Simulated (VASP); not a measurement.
# BaO: input slips in a band-gap run and what they do, part 2 of 2

Aim: see how common mistakes in a band-structure run show up, on BaO. The starting structure is a cell with measured lattice constants from the literature and the atomic positions of a computed structure of the Materials Project. Cell and atoms stay as given unless a step says otherwise.

VASP 6.6.1.

Results so far: reference 1.826 eV; a wide metal-type smearing 1.834 eV.

**5. Bands with no empty bands**

Level of this step: LDA; plane waves and PAW (Ba_sv, O) (VASP).

A slip made on purpose: no empty bands. Against step 2 the input has NBANDS = 8 and no band path (also changed: NELM).

Input file INCAR:

```
SYSTEM = BaO
PREC = Accurate
ENCUT = 460
EDIFF = 1E-06
NELM = 60
ISMEAR = 0
SIGMA = 0.03
LREAL = .FALSE.
ALGO = Normal
GGA = CA
NBANDS = 8
LORBIT = 11
LWAVE = .FALSE.
LCHARG = .FALSE.
KPAR = 4
LASPH = .TRUE.
```

Input file POSCAR:

```
BaO
1.0
    0.0000000000      2.7695000000      2.7695000000
    2.7695000000      0.0000000000      2.7695000000
    2.7695000000      2.7695000000      0.0000000000
Ba O
1 1
Direct
    0.0000000000      0.0000000000      0.0000000000
    0.5000000000      0.5000000000      0.5000000000
```

Input file KPOINTS:

```
Automatic mesh
0
Gamma
6 6 6
0 0 0
```

PAW data sets: Ba_sv and O (LDA family, release 64).

Command:

```bash
$ mpirun -np 4 vasp_std
```

Output:

```text
[... set-up lines as in an earlier step ...]
 entering main loop
       N       E                     dE             d eps       ncg     rms          rms(c)
DAV:   1     0.104054532348E+03    0.10405E+03   -0.80239E+03   256   0.169E+03
DAV:   2    -0.141406400917E+02   -0.11820E+03   -0.11820E+03   488   0.289E+02
DAV:   3    -0.156436500759E+02   -0.15030E+01   -0.15030E+01   256   0.503E+01
DAV:   4    -0.156676334170E+02   -0.23983E-01   -0.23983E-01   376   0.493E+00
[...]
DAV:  12    -0.131034725108E+02   -0.71713E-05   -0.69524E-05   376   0.770E-02    0.859E-03
DAV:  13    -0.131034707209E+02    0.17899E-05   -0.10645E-05   352   0.239E-02    0.184E-03
DAV:  14    -0.131034707259E+02   -0.50013E-08   -0.13439E-07   128   0.476E-03
 -----------------------------------------------------------------------------
|                                                                             |
|           W    W    AA    RRRRR   N    N  II  N    N   GGGG   !!!           |
|           W    W   A  A   R    R  NN   N  II  NN   N  G    G  !!!           |
|           W    W  A    A  R    R  N N  N  II  N N  N  G       !!!           |
|           W WW W  AAAAAA  RRRRR   N  N N  II  N  N N  G  GGG   !            |
|           WW  WW  A    A  R   R   N   NN  II  N   NN  G    G                |
|           W    W  A    A  R    R  N    N  II  N    N   GGGG   !!!           |
|                                                                             |
|     Your highest band is occupied at some k-points! Unless you are          |
|     performing a calculation for an insulator or semiconductor, without     |
|     unoccupied bands, you have included TOO FEW BANDS!! Please increase     |
|     the parameter NBANDS in file INCAR to ensure that the highest band      |
|     is unoccupied at all k-points. It is always recommended to include      |
|     a few unoccupied bands to accelerate the convergence of                 |
|     molecular-dynamics runs (even for insulators or semiconductors),        |
|     since the presence of unoccupied bands improves wavefunction            |
|     prediction and helps to suppress 'band-crossings'.                      |
|                                                                             |
 -----------------------------------------------------------------------------

   1 F= -.13103471E+02 E0= -.13103471E+02  d E =-.107251E-16
```

Elapsed: 2.4 s, on 4 MPI ranks of Intel Xeon 6975P-C (Granite Rapids), shared host; peak memory 0.51 GiB; 6.3 s of CPU time.

Parts of OUTCAR (step 5):

```text
  Total       -0.7662134     -0.7662134     -0.7662134     -0.0000000     -0.0000000     -0.0000000
  in kB      -28.8952342    -28.8952342    -28.8952342     -0.0000000     -0.0000000     -0.0000000
  external PRESSURE =     -28.8952342 kB  Pullay stress =       0.0000000 kB

 POSITION                                       TOTAL-FORCE (eV/Angst)
 -----------------------------------------------------------------------------------
      0.00000      0.00000      0.00000         0.000000     -0.000000     -0.000000
      2.76950      2.76950      2.76950        -0.000000      0.000000      0.000000
 -----------------------------------------------------------------------------------
    total drift:                                0.000000      0.000000      0.000000

  FREE ENERGIE OF THE ION-ELECTRON SYSTEM (eV)
  ---------------------------------------------------
  free  energy   TOTEN  =       -13.1034707259 eV

  energy  without entropy=      -13.1034707259  energy(sigma->0) =      -13.10347073

[... 1 part as in an earlier step ...]

[... 2 further parts left out ...]
[key lines of the parts left out:]
E-fermi :   1.6982
```

The run converges, yet it holds no empty band, so no gap can be read from it.

**6. Bands with a fixed density without a density file**

A slip made on purpose: a fixed density without a density file. Against step 2 the input has ICHARG = 11 (also changed: NELM).

Edit INCAR of step 5 so:

```diff
@@ -10,3 +10,3 @@
 GGA = CA
-NBANDS = 8
+NBANDS = 20
 LORBIT = 11
@@ -16 +16,2 @@
 LASPH = .TRUE.
+ICHARG = 11
```

POSCAR is that of step 5.

KPOINTS is that of step 5.

Input file KPOINTS_OPT:

```
Line mode
10
Line-mode
Reciprocal
  0.00000000   0.00000000   0.00000000 GAMMA
  0.50000000   0.00000000   0.50000000 X

  0.50000000   0.00000000   0.50000000 X
  0.50000000   0.25000000   0.75000000 W

  0.50000000   0.25000000   0.75000000 W
  0.37500000   0.37500000   0.75000000 K

  0.37500000   0.37500000   0.75000000 K
  0.00000000   0.00000000   0.00000000 GAMMA

  0.00000000   0.00000000   0.00000000 GAMMA
  0.50000000   0.50000000   0.50000000 L

  0.50000000   0.50000000   0.50000000 L
  0.62500000   0.25000000   0.62500000 U

  0.62500000   0.25000000   0.62500000 U
  0.50000000   0.25000000   0.75000000 W

  0.50000000   0.25000000   0.75000000 W
  0.50000000   0.50000000   0.50000000 L

  0.50000000   0.50000000   0.50000000 L
  0.37500000   0.37500000   0.75000000 K

  0.62500000   0.25000000   0.62500000 U
  0.50000000   0.00000000   0.50000000 X
```

Command:

```bash
$ mpirun -np 4 vasp_std
```

Output:

```text
[banner, memory and clock lines left out]
running    4 mpi-ranks, on    1 nodes
[...]
LDA part: xc-table for (Slater(with rela. corr.)+CA(PZ))
 , standard interpolation
 POSCAR, INCAR and KPOINTS ok, starting setup
[...]
WARNING: CHGCAR is incomplete
|                                                                             |
|     EEEEEEE  RRRRRR   RRRRRR   OOOOOOO  RRRRRR      ###     ###     ###     |
|     E        R     R  R     R  O     O  R     R     ###     ###     ###     |
|     E        R     R  R     R  O     O  R     R     ###     ###     ###     |
|     EEEEE    RRRRRR   RRRRRR   O     O  RRRRRR       #       #       #      |
|     E        R   R    R   R    O     O  R   R                               |
|     E        R    R   R    R   O     O  R    R      ###     ###     ###     |
|     EEEEEEE  R     R  R     R  OOOOOOO  R     R     ###     ###     ###     |
|                                                                             |
|     ERROR: charge density could not be read from file CHGCAR for            |
|     ICHARG>10                                                               |
|                                                                             |
|       ---->  I REFUSE TO CONTINUE WITH THIS SICK JOB ... BYE!!! <----       |
|                                                                             |

1
1
1
1
```

It took 5 s on 4 MPI ranks.

VASP stopped with this message: “ERROR: charge density could not be read from file CHGCAR for ICHARG>10”.

**7. All runs side by side**

| run | ended | gap (eV) | change (eV) | core minutes |
| --- | --- | --- | --- | --- |
| reference | converged | 1.826 | - | 0.667 |
| a wide metal-type smearing | converged | 1.834 | 0.008 | 0.64 |
| too few electronic steps | not converged | - | - | 0.347 |
| no empty bands | converged | - | - | 0.16 |
| a fixed density without a density file | stopped by VASP | - | - | 0.333 |

Core minutes are wall time times ranks of the run shown, on a shared host.

**8. Results**

- reference gap: 1.826 eV
- gap with a wide metal-type smearing: 1.834 eV
- run with too few electronic steps: not converged
- run with no empty bands: converged
- run with a fixed density without a density file: stopped by VASP

What this shows: VASP stopped by itself in the run with a fixed density without a density file. The run with too few electronic steps didn't converge. The run without empty bands converged, and still can't show a gap. Finished, but with signs in the output that stand out against the reference: a wide metal-type smearing, with the gap changed by +0.01 eV (signs: a large entropy term in the energy). Further runs on this material are not shown.

[Lines on the potential files, build, host, timing and source positions are cut from VASP's logs without a mark.]

[Logs are printed without paths, hosts, clocks, repeated set-up lines and the standing remarks that a program may print on its own settings, such as how far it seeks lower states.]

[Hosts, paths, dates, database ids (printed as entryN), source tags and the programs' standing remarks are cut or masked in the printed files.]
